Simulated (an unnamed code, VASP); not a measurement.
# RbH in two plane-wave programs, part 2 of 2

One calculation is typed for both programs; each brings its own data sets. How far apart do they land? The structure shown is the end of the unnamed-code relaxation below.

VASP 6.6.1 and the unnamed code.

So far: Set-up; the unnamed code: relaxation, HSE06.

### 3. VASP: single point, HSE06

Level of this step: HSE06; plane waves and PAW (Rb_sv, H) (VASP).

The same cell, functional, mesh and smearing now go to VASP, with its own data sets.

Lines of VASP's logs that name or quote its potential files are left out.

The run reads the wave functions of an earlier VASP run, which isn't shown here.

Contents of INCAR:

```
SYSTEM = RbH
PREC = Accurate
ENCUT = 400
EDIFF = 1E-06
NELM = 100
ISMEAR = 0
SIGMA = 0.02
LREAL = .FALSE.
ALGO = Normal
LHFCALC = .TRUE.
AEXX = 0.25
GGA = PE
HFSCREEN = 0.208
LASPH = .TRUE.
NBANDS = 11
PRECFOCK = Fast
LORBIT = 11
LWAVE = .FALSE.
LCHARG = .FALSE.
KPAR = 8
ISIF = 2
```

Contents of POSCAR:

```
RbH
1.0
    0.0000000000      3.0108485740      3.0108485740
    3.0108485740      0.0000000000      3.0108485740
    3.0108485740      3.0108485740      0.0000000000
Rb H
1 1
Direct
    0.0000000000      0.0000000000      0.0000000000
    0.5000000000      0.5000000000      0.5000000000
```

Contents of KPOINTS:

```
Automatic mesh
0
Gamma
6 6 6
0 0 0
```

Potentials, in the order of the species: Rb_sv and H (PBE family, release 64).

Run with:

```console
$ mpirun -np 8 vasp_std
```

Numbers of over 12 decimals in the logs are rounded to 6 here.

Output:

```text
[banner, memory and clock lines left out]
running    8 mpi-ranks, on    1 nodes
 distrk:  each k-point on    1 cores,    8 groups
 distr:  one band on    1 cores,    1 groups

 POSCAR found type information on POSCAR RbH
 POSCAR found :  2 types and       2 ions
|                                                                             |
|           W    W    AA    RRRRR   N    N  II  N    N   GGGG   !!!           |
|           W    W   A  A   R    R  NN   N  II  NN   N  G    G  !!!           |
|           W    W  A    A  R    R  N N  N  II  N N  N  G       !!!           |
|           W WW W  AAAAAA  RRRRR   N  N N  II  N  N N  G  GGG   !            |
|           WW  WW  A    A  R   R   N   NN  II  N   NN  G    G                |
|           W    W  A    A  R    R  N    N  II  N    N   GGGG   !!!           |
|                                                                             |
|     For optimal performance we recommend to set                             |
|       NCORE = 2 up to number-of-cores-per-socket                            |
|     NCORE specifies how many cores store one orbital (NPAR=cpu/NCORE).      |
|     This setting can greatly improve the performance of VASP for DFT.       |
|     The default, NCORE=1 might be grossly inefficient on modern             |
|     multi-core architectures or massively parallel machines. Do your        |
|     Unfortunately you need to use the default for GW and RPA                |
|     calculations (for HF NCORE is supported but not extensively tested      |
|     yet).                                                                   |
|                                                                             |

 LDA part: xc-table for (Slater+PW92), standard interpolation
 found WAVECAR, reading the header
 POSCAR, INCAR and KPOINTS ok, starting setup
 FFT: planning ... GRIDC
 FFT: planning ... GRID_SOFT
 FFT: planning ... GRID
 reading WAVECAR
 the WAVECAR file was read successfully
 initial charge from wavefunction
 entering main loop
       N       E                     dE             d eps       ncg     rms          rms(c)
DAV:   1    -0.528040180383E+01   -0.52804E+01   -0.16239E-01   380   0.328E+00    0.761E-01
DAV:   2    -0.528186160724E+01   -0.14598E-02   -0.43579E-03   439   0.442E-01    0.478E-01
DAV:   3    -0.528198110524E+01   -0.11950E-03   -0.48781E-04   543   0.118E-01    0.292E-01
DAV:   4    -0.528205306418E+01   -0.71959E-04   -0.73787E-05   449   0.578E-02    0.181E-01
DAV:   5    -0.528209030514E+01   -0.37241E-04   -0.26423E-05   505   0.372E-02    0.114E-01
DAV:   6    -0.528210676145E+01   -0.16456E-04   -0.60212E-06   414   0.213E-02    0.719E-02
DAV:   7    -0.528211365773E+01   -0.68963E-05   -0.23251E-06   428   0.132E-02    0.456E-02
DAV:   8    -0.528211649859E+01   -0.28409E-05   -0.83134E-07   390   0.810E-03    0.289E-02
DAV:   9    -0.528211769787E+01   -0.11993E-05   -0.38558E-07   343   0.532E-03    0.183E-02
DAV:  10    -0.528211817039E+01   -0.47252E-06   -0.17357E-07   313   0.343E-03
   1 F= -.52821182E+01 E0= -.52821182E+01  d E =-.326836E-38
```

OUTCAR, selected parts (step 3):

```text
ion  position               nearest neighbor table
   1  0.000  0.000  0.000-   2 3.01   2 3.01   2 3.01   2 3.01   2 3.01   2 3.01
   2  0.500  0.500  0.500-   1 3.01   1 3.01   1 3.01   1 3.01   1 3.01   1 3.01

  LATTYP: Found a face centered cubic cell.
 ALAT       =     6.0216971480

 Subroutine GETGRP returns: Found 48 space group operations
 (whereof 48 operations were pure point group operations)

The static configuration has the point symmetry O_h .

 Found     16 irreducible k-points:

   k-points           NKPTS =     16   k-points in BZ     NKDIM =    216   number of bands    NBANDS=     11

   dimension x,y,z NGX =    28 NGY =   28 NGZ =   28
   dimension x,y,z NGXF=    56 NGYF=   56 NGZF=   56

   ENCUT  =  400.0 eV  29.40 Ry    5.42 a.u.   6.94  6.94  6.94*2*pi/ulx,y,z

   NELECT =      10.0000    total number of electrons

 k-points in reciprocal lattice and weights: Automatic mesh
   0.00000000  0.00000000  0.00000000       0.005
   0.16666667  0.00000000  0.00000000       0.037
   0.33333333  0.00000000  0.00000000       0.037
   0.50000000  0.00000000  0.00000000       0.019
   0.16666667  0.16666667  0.00000000       0.028
   0.33333333  0.16666667  0.00000000       0.111
   0.50000000  0.16666667  0.00000000       0.111
  -0.33333333  0.16666667  0.00000000       0.111
  -0.16666667  0.16666667  0.00000000       0.056
[...]
-0.33333333  0.33333333  0.16666667       0.111
  -0.33333333  0.50000000  0.16666667       0.056

  exchange ACFDT corr.  =         0.00000000  see jH, gK, PRB 81, 115126

 average (electrostatic) potential at core
       1 -35.2166       2 -29.8898

 E-fermi :  -1.5994

 k-point     1 :       0.0000    0.0000    0.0000
  band No.  band energies     occupation
      1     -29.7385      2.00000
      2     -12.4586      2.00000
      3     -12.4586      2.00000
      4     -12.4586      2.00000
      5      -3.7209      2.00000
      6       6.1957      0.00000
      7       6.3269      0.00000
      8       6.3269      0.00000
      9       6.3269      0.00000
     10       8.2676      0.00000
    ...

 k-point     2 :       0.1667    0.0000    0.0000
  band No.  band energies     occupation
      1     -29.7279      2.00000
      2     -12.6025      2.00000
      3     -12.4732      2.00000
      4     -12.4732      2.00000
      5      -3.3084      2.00000
      6       4.8872      0.00000
      7       6.2659      0.00000
      8       6.4363      0.00000
      9       6.4363      0.00000
     10       7.7751      0.00000
    ...

 k-point     3 :       0.3333    0.0000    0.0000
  band No.  band energies     occupation
      1     -29.7066      2.00000
      2     -12.8696      2.00000
      3     -12.5022      2.00000
      4     -12.5022      2.00000
      5      -2.3722      2.00000
      6       3.0129      0.00000
      7       5.9712      0.00000
      8       5.9712      0.00000
      9       6.7391      0.00000
     10       8.5602      0.00000
    ...

  Total       -0.0373228     -0.0373228     -0.0373228      0.0000000      0.0000000     -0.0000000
  in kB       -1.0954390     -1.0954390     -1.0954390      0.0000000      0.0000000     -0.0000000
  external PRESSURE =      -1.0954390 kB  Pullay stress =       0.0000000 kB

  energy-cutoff  :      400.00
  volume of cell :       54.59
      direct lattice vectors                 reciprocal lattice vectors
     0.000000000  3.010848574  3.010848574    -0.166066140  0.166066140  0.166066140
     3.010848574  0.000000000  3.010848574     0.166066140 -0.166066140  0.166066140
     3.010848574  3.010848574  0.000000000     0.166066140  0.166066140 -0.166066140

 POSITION                                       TOTAL-FORCE (eV/Angst)
 -----------------------------------------------------------------------------------
      0.00000      0.00000      0.00000        -0.000000      0.000000     -0.000000
      3.01085      3.01085      3.01085         0.000000      0.000000      0.000000
 -----------------------------------------------------------------------------------
    total drift:                               -0.000000      0.000000      0.000000

  FREE ENERGIE OF THE ION-ELECTRON SYSTEM (eV)
  ---------------------------------------------------
  free  energy   TOTEN  =        -5.2821181704 eV

  energy  without entropy=       -5.2821181704  energy(sigma->0) =       -5.28211817

 total charge
# of ion       s       p       d       tot
------------------------------------------
    1        1.947   5.410   0.021   7.377
    2        0.494   0.000   0.000   0.495
--------------------------------------------------
tot          2.441   5.410   0.021   7.872

[... 3 further parts left out ...]
```

The run ends at a pressure of -0.11 GPa.

### 4. Differences

Known differences besides the potentials themselves: exact exchange at q = 0 is treated differently, which shows on coarse meshes; VASP keeps PBE cores, the unnamed code makes them for the functional; the cutoff is 420 eV in the unnamed code and 400 eV in VASP; the unnamed code's pressure holds a Pulay correction, VASP's none; VASP takes a coarser grid for exact exchange (PRECFOCK = Fast). Total energies have different zeros and are not compared.

Both answers:

| quantity | unnamed code | VASP | difference |
| --- | --- | --- | --- |
| pressure (GPa) | 0.00 | -0.11 | +0.11 |
| gap on the k mesh (eV) | 3.909 | 3.907 | +0.002 |

A gap on the mesh is an upper bound, since the band edges may lie between its points.

### 5. Outcome

```json
{
  "difference in gap on the k mesh (single point, HSE06)": "0.0015 eV"
}
```

The difference in gap on the k mesh is 0.0015 eV (single point, HSE06), within the 0.08 eV picked in this series as the mark of a large difference. 1 further pair of this series is not shown here. How closely two codes agree says nothing of how well the functional describes the real material.

[Lines on the potential files, build, host, timing and source positions are cut from VASP's logs without a mark.]

[Logs are printed without paths, hosts, clocks, repeated set-up lines and the standing remarks that a program may print on its own settings, such as how far it seeks lower states.]

[Hosts, paths, dates, database ids (printed as entryN), source tags and the programs' standing remarks are cut or masked in the printed files.]

[VASP runs that did not converge can be left out without a line of their own.]
